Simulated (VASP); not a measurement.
# ScCu (Pm-3m) in VASP: notebook

The runs below take ScCu through single point, with PBEsol.

Everything below comes from runs of VASP 6.6.1. Logs are shortened: lines on timing, memory, paths and dates and some standing lists are left out, and cuts for length are marked.

**1. The cell of the first run**

It takes space group Pm-3m (No. 221, cubic). Conventional cell: a = 3.241 Å, b = 3.241 Å, c = 3.241 Å, α = 90.00°, β = 90.00°, γ = 90.00°. Sc (site symmetry m-3m) has 8 Cu at 2.81 Å and 6 Sc at 3.24 Å within 3.7 Å. Within 3.7 Å of Cu (site symmetry m-3m) lie 8 Sc at 2.81 Å and 6 Cu at 3.24 Å.

**2. Single point, PBEsol (17.02 Å³/atom)**

INCAR reads:

```
SYSTEM = ScCu
PREC = Accurate
ENCUT = 600
EDIFF = 1E-6
ISMEAR = -1
SIGMA = 0.05
LREAL = .False.
LASPH = .True.
NELM = 120
ALGO = Normal
ISIF = 2
LWAVE = .False.
LCHARG = .False.
GGA = PS
NBANDS = 18
GGA_COMPAT = .False.
```

KPOINTS reads:

```
Automatic mesh
0
Gamma
  11 11 11
  0 0 0
```

POSCAR reads:

```
ScCu
1.0
    3.2408681300      0.0000000000      0.0000000000
    0.0000000000      3.2408681300      0.0000000000
    0.0000000000      0.0000000000      3.2408681300
Sc Cu
1 1
Direct
    0.5000000000      0.5000000000      0.5000000000
    0.0000000000      0.0000000000      0.0000000000
```

Potentials or basis: VASP PAW PBE potentials, release 64 (Sc_sv, Cu).

The run is started by

```
$ cat potpaw_PBE.64/Sc_sv/POTCAR potpaw_PBE.64/Cu/POTCAR > POTCAR
$ mpirun -np 1 vasp_std > vasp.out
```

OUTCAR:

```text
SYSTEM = ScCu
   PREC = Accurate
   ENCUT = 600
   EDIFF = 1E-6
   ISMEAR = -1
   LREAL = .False.
   LASPH = .True.
   NELM = 120
   ISIF = 2
   GGA = PS

 ion  position               nearest neighbor table
   1  0.500  0.500  0.500-   2 2.81   2 2.81   2 2.81   2 2.81   2 2.81   2 2.81   2 2.81   2 2.81

   2  0.000  0.000  0.000-   1 2.81   1 2.81   1 2.81   1 2.81   1 2.81   1 2.81   1 2.81   1 2.81

  LATTYP: Found a simple cubic cell.
 ALAT       =     3.2408681300

  Lattice vectors:

 A1 = (   3.2408681300,   0.0000000000,   0.0000000000)
 A2 = (   0.0000000000,   3.2408681300,   0.0000000000)
 A3 = (   0.0000000000,   0.0000000000,   3.2408681300)

Analysis of symmetry for initial positions (statically):
=====================================================================
 Subroutine PRICEL returns:
 Original cell was already a primitive cell.

 Routine SETGRP: Setting up the symmetry group for a
 simple cubic supercell.

 Subroutine GETGRP returns: Found 48 space group operations
 (whereof 48 operations were pure point group operations)
 out of a pool of 48 trial point group operations.

The static configuration has the point symmetry O_h .

Analysis of symmetry for dynamics (positions and initial velocities):
=====================================================================
 Subroutine PRICEL returns:
 Original cell was already a primitive cell.

 Routine SETGRP: Setting up the symmetry group for a
 simple cubic supercell.

 Subroutine GETGRP returns: Found 48 space group operations
 (whereof 48 operations were pure point group operations)
 out of a pool of 48 trial point group operations.

The dynamic configuration has the point symmetry O_h .

 Subroutine INISYM returns: Found 48 space group operations
 (whereof 48 operations are pure point group operations),
 and found     1 'primitive' translations

----------------------------------------------------------------------------------------

                                     Primitive cell

  volume of cell :      34.0396

  direct lattice vectors                    reciprocal lattice vectors
     3.240868130  0.000000000  0.000000000     0.308559300  0.000000000  0.000000000
     0.000000000  3.240868130  0.000000000     0.000000000  0.308559300  0.000000000
     0.000000000  0.000000000  3.240868130     0.000000000  0.000000000  0.308559300

  length of vectors
[... 78 lines left out ...]
   LSORBIT =      F    spin-orbit coupling
   LASPH  =      T    aspherical Exc in radial PAW
   ENCUT  =  600.0 eV  44.10 Ry    6.64 a.u.   6.47  6.47  6.47*2*pi/ulx,y,z
   NELM   =    120;   NELMIN=  2; NELMDL= -5     # of ELM steps
   EDIFF  = 0.1E-05   stopping-criterion for ELM
   LREAL  =      F    real-space projection
   EDIFFG = 0.1E-04   stopping-criterion for IOM
   NSW    =      0    number of steps for IOM
   IBRION =     -1    ionic relax: 0-MD 1-quasi-New 2-CG
   NFREE  =      0    steps in history (QN), initial steepest desc. (CG)
   ISIF   =      2    stress and relaxation
   ISYM   =      2    0-nonsym 1-usesym 2-fastsym
   POTIM  = 0.5000    time-step for ionic-motion
   TEBEG  =    0.0;   TEEND  =   0.0 temperature during run
   PSTRESS=    0.0 pullay stress
   NELECT =      22.0000    total number of electrons
   NUPDOWN=      -1.0000    fix difference up-down
   EMIN   =  10.00;   EMAX   =-10.00  energy-range for DOS
   EFERMI =   0.00;   METHOD = LEGACY
   ISMEAR =    -1;   SIGMA  =   0.05  broadening in eV -4-tet -1-fermi 0-gaus
   EFERMI_NEDOS =   21; number of points for ismear=-14 and -15
   IALGO  =     38    algorithm
   IMIX   =      4    mixing-type and parameters
     AMIX     =   0.40;   BMIX     =  1.00
     AMIX_MAG =   1.60;   BMIX_MAG =  1.00
  volume/ion in A,a.u.               =      17.02       114.86
  Fermi-wavevector in a.u.,A,eV,Ry     =   1.415428  2.674771 27.258397  2.003436
  Thomas-Fermi vector in A             =   2.536867
   LORBIT       =      0    0 simple, 1 ext, 2 COOP (PROOUT), +10 PAW based schemes
   GGA     = PS    functional components
   LHFCALC =     F    Hartree Fock is set to
   AEXX    =    0.0000 exact exchange contribution
   IVDW    =     0    specifies the selected vdW correction
   LEPSILON=     F    determine dielectric tensor
   LRPA    =     F    only Hartree local field effects (RPA)
 non-spin polarized calculation
  energy-cutoff  :      600.00
  volume of cell :       34.04
 maximum number of plane-waves:      1157
 NGX is ok and might be reduce to    28
   NGX = 13   NGY = 13   NGZ = 13

 number of electron      22.0000014 magnetization

 Free energy of the ion-electron system (eV)
  ---------------------------------------------------
  ext. energy  EPLUGINS =         0.00000000
  ---------------------------------------------------
  free energy    TOTEN  =       -11.43720242 eV

  energy without entropy =      -11.42306351  energy(sigma->0) =      -11.43013296

 E-fermi :   5.4802     XC(G=0): -11.3274

 val. band max:        5.4609740442   @ k =   0.2727   0.0909   0.0909
 cond. band min:       5.4894797905   @ k =   0.2727   0.2727   0.0000
 fundamental gap:      0.0285057463
 Fermi energy:         5.4802422493

 k-point     1 :       0.0000    0.0000    0.0000
  band No.  band energies     occupation
      1     -43.9601      2.00000
      2     -22.5650      2.00000
      3     -22.5650      2.00000
      4     -22.5650      2.00000
      5      -1.6591      2.00000
      6       1.5995      2.00000
[... 481 lines left out ...]
      5      -0.2612      2.00000
      6       1.8706      2.00000
[... 10 lines left out ...]
     17      13.9514      0.00000
     18      14.1083      0.00000

 [... further k-points ...]

------------------------ aborting loop because EDIFF is reached ----------------------------------------

  FORCE on cell =-STRESS in cart. coord.  units (eV):
  Direction    XX          YY          ZZ          XY          YZ          ZX
  --------------------------------------------------------------------------------------
  -------------------------------------------------------------------------------------
  Total       -0.4801144     -0.4801144     -0.4801144     -0.0000000      0.0000000     -0.0000000
  in kB      -22.5980642    -22.5980642    -22.5980642     -0.0000000      0.0000000     -0.0000000
  external PRESSURE =     -22.5980642 kB  Pullay stress =       0.0000000 kB

 VOLUME and BASIS-vectors are now :
 -----------------------------------------------------------------------------
  energy-cutoff  :      600.00
  volume of cell :       34.04
      direct lattice vectors                 reciprocal lattice vectors
     3.240868130  0.000000000  0.000000000     0.308559300  0.000000000  0.000000000
     0.000000000  3.240868130  0.000000000     0.000000000  0.308559300  0.000000000
     0.000000000  0.000000000  3.240868130     0.000000000  0.000000000  0.308559300

 POSITION                                       TOTAL-FORCE (eV/Angst)
 -----------------------------------------------------------------------------------
      1.62043      1.62043      1.62043         0.000000      0.000000      0.000000
      0.00000      0.00000      0.00000         0.000000      0.000000      0.000000
 -----------------------------------------------------------------------------------
    total drift:                               -0.000000      0.000000      0.000000

  FREE ENERGIE OF THE ION-ELECTRON SYSTEM (eV)
  ---------------------------------------------------
  free  energy   TOTEN  =       -11.4372024227 eV

  energy  without entropy=      -11.4230635062  energy(sigma->0) =      -11.43013296
```

Wall time 42 s (1 thread of Intel Xeon 8481C, shared host); peak memory 0.19 GiB.

Results:

| Item | Value |
| --- | --- |
| Free energy | -11.4372 eV |
| Pressure | -2.3 GPa |
| Band gap on the k mesh | zero (bands 11 and 12 overlap by 1.88 eV) |

Caveat: the PAW data sets were made with another functional, which shifts forces and pressure a little.

**3. Single point, PBEsol**

INCAR reads:

```
SYSTEM = ScCu
PREC = Accurate
ENCUT = 600
EDIFF = 1E-6
ISMEAR = -1
SIGMA = 0.05
LREAL = .FALSE.
LASPH = .TRUE.
NELM = 120
ALGO = Normal
ISIF = 2
LWAVE = .FALSE.
LCHARG = .FALSE.
GGA = PS
NBANDS = 18
GGA_COMPAT = .FALSE.
```

KPOINTS reads:

```
Automatic mesh
0
Gamma
  14 14 14
  0.5 0.5 0.5
```

POSCAR is that of step 2.

Potentials or basis: VASP PAW PBE potentials, release 64 (Sc_sv, Cu).

The run is started by

```
$ cat potpaw_PBE.64/Sc_sv/POTCAR potpaw_PBE.64/Cu/POTCAR > POTCAR
$ mpirun -np 1 vasp_std > vasp.out
```

It took 64 s on 1 thread of Intel Xeon 8481C, shared host; peak memory 0.2 GiB.

Results (log left out):

```yaml
Free_energy: -11.4409 eV
Pressure: -2.3 GPa
Band_gap_on_the_k_mesh: zero (bands 11 and 12 overlap by 1.92 eV)
```

Levels at points of the mesh, in eV from the Fermi level:
```csv
k point,band 7,band 8,band 9,band 10,band 11,band 12,band 13,band 14,band 15,band 16
"(0.04, 0.04, 0.04)",-3.85,-3.01,-3.01,-3.00,0.53,0.53,3.11,3.19,3.19,6.85
```

Caveat: the PAW data sets were made with another functional, which shifts forces and pressure a little.

**4. Single point, PBEsol, collinear spin**

This run uses another cell than the first one, of 8.51 Å³/atom.

INCAR reads:

```
SYSTEM = ScCu
PREC = Accurate
ENCUT = 600
EDIFF = 1E-6
ISMEAR = -1
SIGMA = 0.001
LREAL = .FALSE.
LASPH = .TRUE.
NELM = 200
ALGO = Normal
ISIF = 2
LWAVE = .FALSE.
LCHARG = .FALSE.
ISPIN = 2
MAGMOM = 1 2
LORBIT = 11
LMAXMIX = 4
GGA = PS
NBANDS = 22
GGA_COMPAT = .FALSE.
```

KPOINTS reads:

```
Automatic mesh
0
G
  16 16 16
  0 0 0
```

POSCAR reads:

```
ScCu
1.0
    2.5722787394      0.0000000000      0.0000000000
    0.0000000000      2.5722787394      0.0000000000
    0.0000000000      0.0000000000      2.5722787394
Sc Cu
1 1
Direct
    0.5000000000      0.5000000000      0.5000000000
    0.0000000000      0.0000000000      0.0000000000
```

The run is started by

```
$ cat potpaw_PBE.64/Sc_sv/POTCAR potpaw_PBE.64/Cu/POTCAR > POTCAR
$ mpirun -np 1 vasp_std > vasp.out
```

Run time: 1.9 min. Hardware: 1 thread of Intel Xeon 8481C, shared host; peak memory 0.25 GiB.

Results (log left out):

```yaml
Free_energy: -4.3262 eV
Pressure: 243.3 GPa
Band_gap_on_the_k_mesh: zero (filled and empty bands overlap)
Net_moment: 0.00 μB per cell
```

Levels at points of the mesh, in eV from the Fermi level:
Spin up:
```tsv
k point	band 9	band 10	band 11	band 12	band 13	band 14
(0.00, 0.00, 0.00)	-5.58	-5.58	0.45	0.45	6.33	6.33
(0.50, 0.00, 0.00)	-5.25	-4.42	-1.17	-1.15	1.68	1.68
(0.50, 0.50, 0.00)	-4.60	-2.70	1.71	2.30	2.30	4.88
(0.50, 0.50, 0.50)	-4.56	-4.21	-4.21	-4.21	7.99	8.07
```
Spin down:
| k point | band 7 | band 8 | band 9 | band 10 | band 11 | band 12 | band 13 | band 14 | band 15 | band 16 |
| --- | --- | --- | --- | --- | --- | --- | --- | --- | --- | --- |
| (0.00, 0.00, 0.00) | -8.45 | -5.58 | -5.58 | -5.58 | 0.45 | 0.45 | 6.33 | 6.33 | 6.33 | 12.55 |
| (0.50, 0.00, 0.00) | -5.57 | -5.57 | -5.25 | -4.42 | -1.17 | -1.15 | 1.68 | 1.68 | 5.81 | 9.22 |
| (0.50, 0.50, 0.00) | -6.64 | -6.64 | -4.60 | -2.70 | 1.71 | 2.30 | 2.30 | 4.88 | 4.88 | 7.84 |
| (0.50, 0.50, 0.50) | -5.86 | -4.56 | -4.56 | -4.21 | -4.21 | -4.21 | 7.99 | 8.07 | 8.07 | 13.49 |

Caveat: the cell stands under pressure; the PAW data sets were made with another functional, which shifts forces and pressure a little.

**5. Overview**

| spin | cell | k mesh | smearing | gap on the mesh (eV) | pressure (GPa) |
| --- | --- | --- | --- | --- | --- |
| off | a = 3.241 Å, 2 atoms | 11 × 11 × 11 | fermi-dirac 0.05 eV | none | -2.3 |
| off | a = 3.241 Å, 2 atoms | 14 × 14 × 14, shifted | fermi-dirac 0.05 eV | none | -2.3 |
| collinear | a = 2.572 Å, 2 atoms | 16 × 16 × 16 | fermi-dirac 0.001 eV | none | 243.3 |

Alike in all rows: task single point; level PBEsol; potentials or basis VASP PAW PBE potentials, release 64 (Sc_sv, Cu); cutoff (eV) 600.

Caveats: the PAW data sets were made with another functional, which shifts forces and pressure a little; the cell stands under pressure (at least some runs).

Total energies depend on the potentials used, so only differences within one code and one set of settings carry meaning.

The gap in the log of VASP goes by the Fermi energy; the results here count the filled bands.